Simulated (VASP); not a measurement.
## Au (Gold): molecular dynamics

How do the atoms of Au (Gold) move at these temperatures? The start is a cell from a database of measured crystal structures.

Main program and level: VASP 6.6.1; PBE; plane waves and PAW (Au).

Most raw output is cut from this account.

The database entry behind the starting cell differs from later determinations by our own check (0.1 to 0.3 % short, probably kX units), so it need not match the best structure at ambient conditions.

## 1. Starting point

The structure is cubic, space group Fm-3m (No. 225). Conventional cell: a = 4.070 Å, b = 4.070 Å, c = 4.070 Å, α = 90.00°, β = 90.00°, γ = 90.00°. Nearest to Au lie 12 Au at 2.88 Å.

Structure file:

```xyz
1
Lattice="0.0000 2.0350 2.0350 2.0350 0.0000 2.0350 2.0350 2.0350 0.0000" Properties=species:S:1:pos:R:3 pbc="T T T"
Au    0.0000    0.0000    0.0000
```

## 2. Relax the host

The later steps need the crystal at this functional's own lattice; a raised cutoff keeps the stress reliable while the cell changes.

INCAR

```
SYSTEM = Au
PREC = Accurate
ENCUT = 350
EDIFF = 1E-06
NELM = 120
ISMEAR = 0
SIGMA = 0.1
LREAL = .FALSE.
ALGO = Normal
GGA = PE
NBANDS = 11
LORBIT = 11
LWAVE = .FALSE.
LCHARG = .FALSE.
KPAR = 4
IBRION = 2
NSW = 40
ISIF = 3
EDIFFG = -0.02
POTIM = 0.4
```

POSCAR

```
Au
1.0
    0.0000000000      2.0350000000      2.0350000000
    2.0350000000      0.0000000000      2.0350000000
    2.0350000000      2.0350000000      0.0000000000
Au
1
Direct
    0.0000000000      0.0000000000      0.0000000000
```

KPOINTS

```
Automatic mesh
0
Gamma
8 8 8
0 0 0
```

The projector-augmented-wave data sets are Au (PBE family, release 64).

The run is started by

```sh
> mpirun -np 4 vasp_std
```

Wall time 1.8 s (4 MPI ranks of Intel Xeon 6975P-C (Granite Rapids), shared host); peak memory 0.46 GiB.

This run has no spin polarisation. Its electron count is odd, so without a moment it is a metal by construction. The k-mesh is coarse for a metal. The run keeps the 48 symmetry operations of its start, so it cannot find a distortion of lower symmetry.

Step by step:

| step | energy less that of the first step (eV) | largest force (eV/Å) | pressure (GPa) | volume (Å³) |
| --- | --- | --- | --- | --- |
| 1 | 0.0000 | 0.0000 | 10.89 | 16.85 |
| 2 | -0.0005 | 0.0000 | -7.97 | 19.19 |
| 3 | -0.0342 | 0.0000 | -0.08 | 17.95 |

| conventional cell, symmetrised | before | after | change |
| --- | --- | --- | --- |
| a (Å) | 4.070 | 4.156 | +2.1 % |
| b (Å) | 4.070 | 4.156 | +2.1 % |
| c (Å) | 4.070 | 4.156 | +2.1 % |
| volume (Å³/atom) | 16.85 | 17.95 | +6.5 % |

The relaxed structure:

```xyz
1
Lattice="0.0000 2.0782 2.0782 2.0782 0.0000 2.0782 2.0782 2.0782 0.0000" Properties=species:S:1:pos:R:3 pbc="T T T"
Au    0.0000    0.0000    0.0000
```

Numbers from this step:

```
electronic cycles                               : 26
electrons                                       : 11
free energy (TOTEN)                             : -3.182 eV
energy at zero smearing                         : -3.180 eV
Fermi energy                                    : 8.537 eV
labelled metallic, from the levels on this mesh : yes
```

The run ended after 3 ionic steps, 0.034 eV below its first step, once forces and stress met EDIFFG = -0.02.

## 3. Relax the host again, on a new basis

The volume changed by more than 5 %, so the plane waves of the start no longer fit; a second relaxation removes that error.

INCAR, as its differences from that of step 2:

```diff
@@ -16,3 +16,3 @@
 IBRION = 2
-NSW = 40
+NSW = 30
 ISIF = 3
```

POSCAR

```
Au
1.0
    0.0000000000      2.0781779246      2.0781779246
    2.0781779246      0.0000000000      2.0781779246
    2.0781779246      2.0781779246      0.0000000000
Au
1
Direct
    0.0000000000      0.0000000000      0.0000000000
```

KPOINTS is that of step 2.

The run is started by

```sh
> mpirun -np 4 vasp_std
```

Run time: 1 s. Hardware: 4 MPI ranks; peak memory 0.43 GiB; 2.4 s of CPU time.

Little changed from the start: no atom moved by 0.005 Å and no cell edge by 0.1 %.

This step gave:

- electronic cycles: 11
- free energy (TOTEN): -3.188 eV
- energy at zero smearing: -3.186 eV

The start already met the threshold, so nothing moved.

## 4. Molecular dynamics

System of this step: Au (Gold). It takes space group Fm-3m (No. 225, cubic). The conventional cell has a = 4.156 Å, b = 4.156 Å, c = 4.156 Å, α = 90.00°, β = 90.00°, γ = 90.00°. Nearest to Au lie 12 Au at 2.94 Å.

Few k-points, a looser threshold and, at fixed cell, a modest cutoff make many steps affordable, at some cost in the accuracy of forces and more in that of pressure. The electronic smearing is set to the highest ionic temperature of the stage, and to no less than 300 K.

INCAR

```
SYSTEM = Au
PREC = Normal
ENCUT = 220
EDIFF = 1E-04
NELM = 120
ISMEAR = -1
SIGMA = 0.2758
LREAL = Auto
ALGO = VeryFast
GGA = PE
LWAVE = .FALSE.
LCHARG = .FALSE.
KPAR = 4
IBRION = 0
NSW = 150
POTIM = 2
TEBEG = 3200
TEEND = 3200
ISYM = 0
ISIF = 2
NELMIN = 4
MAXMIX = 40
NBLOCK = 1
RANDOM_SEED = 326780 0 0
NWRITE = 1
MDALGO = 1
ANDERSEN_PROB = 0
```

POSCAR

```
Au
1.0
    0.0000000000      6.2345337738      6.2345337738
    6.2345337738      0.0000000000      6.2345337738
    6.2345337738      6.2345337738      0.0000000000
Au
27
Direct
    0.0000000000      0.0000000000      0.0000000000
    0.0000000000      0.0000000000      0.3333333333
    0.0000000000      0.0000000000      0.6666666667
    0.0000000000      0.3333333333      0.0000000000
    0.0000000000      0.3333333333      0.3333333333
    0.0000000000      0.3333333333      0.6666666667
    0.0000000000      0.6666666667      0.0000000000
    0.0000000000      0.6666666667      0.3333333333
    0.0000000000      0.6666666667      0.6666666667
    0.3333333333      0.0000000000      0.0000000000
    0.3333333333      0.0000000000      0.3333333333
    0.3333333333      0.0000000000      0.6666666667
    0.3333333333      0.3333333333      0.0000000000
    0.3333333333      0.3333333333      0.3333333333
    0.3333333333      0.3333333333      0.6666666667
    0.3333333333      0.6666666667      0.0000000000
    0.3333333333      0.6666666667      0.3333333333
    0.3333333333      0.6666666667      0.6666666667
    0.6666666667      0.0000000000      0.0000000000
    0.6666666667      0.0000000000      0.3333333333
    0.6666666667      0.0000000000      0.6666666667
    0.6666666667      0.3333333333      0.0000000000
    0.6666666667      0.3333333333      0.3333333333
    0.6666666667      0.3333333333      0.6666666667
    0.6666666667      0.6666666667      0.0000000000
    0.6666666667      0.6666666667      0.3333333333
    0.6666666667      0.6666666667      0.6666666667
```

KPOINTS

```
Automatic mesh
0
Gamma
2 2 2
0 0 0
```

The run is started by

```sh
> mpirun -np 4 vasp_std
```

Elapsed: 12 min, on 4 MPI ranks; peak memory 1.9 GiB; 49 min of CPU time.

The trajectory, sampled:

| time (fs) | T (K) | potential (meV/atom) | conserved (meV/atom) |
| --- | --- | --- | --- |
| 2.0 | 3200 | 0.0 | 0.00 |
| 22.0 | 2872 | 40.8 | 0.02 |
| 42.0 | 1872 | 165.4 | 0.07 |
| 62.0 | 990 | 275.3 | 0.14 |
| 82.0 | 1135 | 257.1 | 0.06 |
| 102.0 | 1585 | 201.0 | 0.05 |
| 122.0 | 1793 | 175.3 | 0.07 |
| 142.0 | 1678 | 189.5 | 0.08 |
| 160.0 | 1316 | 234.6 | 0.12 |
| 180.0 | 1127 | 258.2 | 0.16 |
| 200.0 | 1452 | 217.8 | 0.14 |
| 220.0 | 1905 | 161.3 | 0.16 |
| 240.0 | 2103 | 136.8 | 0.19 |
| 260.0 | 1947 | 156.2 | 0.22 |
| 280.0 | 1617 | 197.3 | 0.27 |
| 300.0 | 1433 | 220.3 | 0.28 |

Mean square displacement at the end: Au 0.14 Å².

Positions (Å) and forces (eV/Å) at 300.0 fs:

```xyz
27
Lattice="0.000 6.235 6.235 6.235 0.000 6.235 6.235 6.235 0.000" Properties=species:S:1:pos:R:3:forces:R:3 pbc="T T T"
Au    6.211    6.218    0.109   -0.054    0.160    0.183
Au    2.259    8.012    5.767    0.216    0.650    2.027
Au    4.197    4.208    0.119   -0.058   -0.757   -0.387
Au    1.932    0.292    1.903    0.399   -0.918    0.238
Au    4.165    8.065    8.431   -0.204    0.913   -1.462
Au    6.126    3.885    2.359    1.087    1.283   -1.069
Au   10.164    6.559    4.364   -0.280   -0.275    1.298
Au    6.383    8.072   10.292   -0.535   -0.167    0.603
Au    8.491   10.146   10.300   -1.682    1.823    1.672
Au    6.158    2.171    8.252    1.435    0.876    0.275
Au    2.240    3.978    1.822   -1.646   -0.363    0.579
Au   10.203    6.166    8.148    1.499   -0.923    1.493
Au    8.208    8.268    4.175   -0.337    1.544   -0.179
Au    4.100    3.965    3.999   -0.560    0.322    0.832
Au    6.228    6.521    4.039    0.160   -1.608   -0.091
Au   10.368    8.460    6.698    1.484   -0.236   -2.565
Au    6.426    4.052    5.696   -0.508    0.352    1.242
Au    8.140    6.513    6.486   -0.893   -0.807   -0.935
Au   11.931   10.853   10.459    3.134   -1.620    1.710
Au    1.993    5.908    4.242    0.175   -0.982   -0.997
Au    4.360    8.452    4.111    0.991   -0.589    0.922
Au    2.349    3.965    6.207   -1.196    1.648    0.281
Au    4.413    6.045    5.962   -0.383    0.033    0.825
Au    6.332    8.623    6.297   -0.425   -0.494   -0.127
Au   10.240   10.778    8.637   -0.921   -0.039   -4.063
Au    6.065    6.163    8.416    1.755    0.388   -2.147
Au    8.652    8.232    8.573   -2.672   -0.242   -0.161
```

This step gave:

```yaml
electronic_cycles: 625
electrons: 297
mean_temperature_over_the_second_half: 1627 K
mean_potential_energy_over_the_second_half: -2.998 eV/atom
drift_of_conserved_energy: 1.128 meV/atom/ps
```

Second half of the stage. Table of pair distribution g(r), Au-Au by r; read off at these points:

| r (Å) | pair distribution g(r), Au-Au |
| --- | --- |
| 0.04 | 0 |
| 0.30 | 0 |
| 0.64 | 0 |
| 0.90 | 0 |
| 1.16 | 0 |
| 1.41 | 0 |
| 1.76 | 0 |
| 2.01 | 0 |
| 2.27 | 0 |
| 2.61 | 1.71 |
| 2.79 | 3.62 |
| 2.87 | 3.15 |
| 3.13 | 1.91 |
| 3.39 | 0.762 |
| 3.73 | 0.446 |
| 3.99 | 0.491 |
| 4.24 | 0.455 |
| 4.59 | 0.779 |
| 4.84 | 1.35 |
| 5.01 | 1.70 |
| 5.10 | 1.69 |
| 5.36 | 1.19 |
| 5.70 | 0.806 |
| 5.96 | 0.99 |

Beyond half the shortest lattice vector, 4.4 Å, g(r) counts periodic images.

From every step, with the plain mean of all displacements taken off; figures from the saved frames alone differ a little. Table of mean square displacement, Au by time:

| time (fs) | mean square displacement, Au (Å²) |
| --- | --- |
| 10 | 0.0039 |
| 20 | 0.0151 |
| 30 | 0.0323 |
| 40 | 0.0533 |
| 50 | 0.0748 |
| 60 | 0.0938 |
| 70 | 0.108 |
| 80 | 0.119 |
| 90 | 0.126 |
| 100 | 0.131 |
| 110 | 0.135 |
| 120 | 0.140 |
| 130 | 0.145 |
| 140 | 0.151 |
| 150 | 0.157 |
| 160 | 0.161 |
| 170 | 0.164 |
| 180 | 0.163 |
| 190 | 0.159 |
| 200 | 0.153 |
| 210 | 0.146 |
| 220 | 0.140 |
| 230 | 0.135 |
| 240 | 0.132 |
| 250 | 0.131 |
| 260 | 0.133 |
| 270 | 0.135 |
| 280 | 0.139 |
| 290 | 0.142 |

## 5. Summary of results

```
stage 1 (nve, from 3200 K) : mean temperature over the second half 1627 K
```

In words: Over the second half of the last stage the temperature averages 1627 K (no thermostat; its first frame stands at 3200 K). The stage lasts 298 fs, and over its second half the mean square displacements average 0.15 Å² for Au. In the last stage all atoms vibrate about fixed places. The run is short and the cell small, so averages carry sampling noise and a crystal can overheat past its melting point. Pair distances beyond half the cell's width count periodic images.

[Lines on the potential files, build, host, timing and source positions are cut from VASP's logs without a mark.]

[Logs are printed without paths, hosts, clocks, repeated set-up lines and the standing remarks that a program may print on its own settings, such as how far it seeks lower states.]

[Hosts, paths, dates, database ids (printed as entryN), source tags and the programs' standing remarks are cut or masked in the printed files.]

[Runs that stopped without an error message from VASP are left out.]
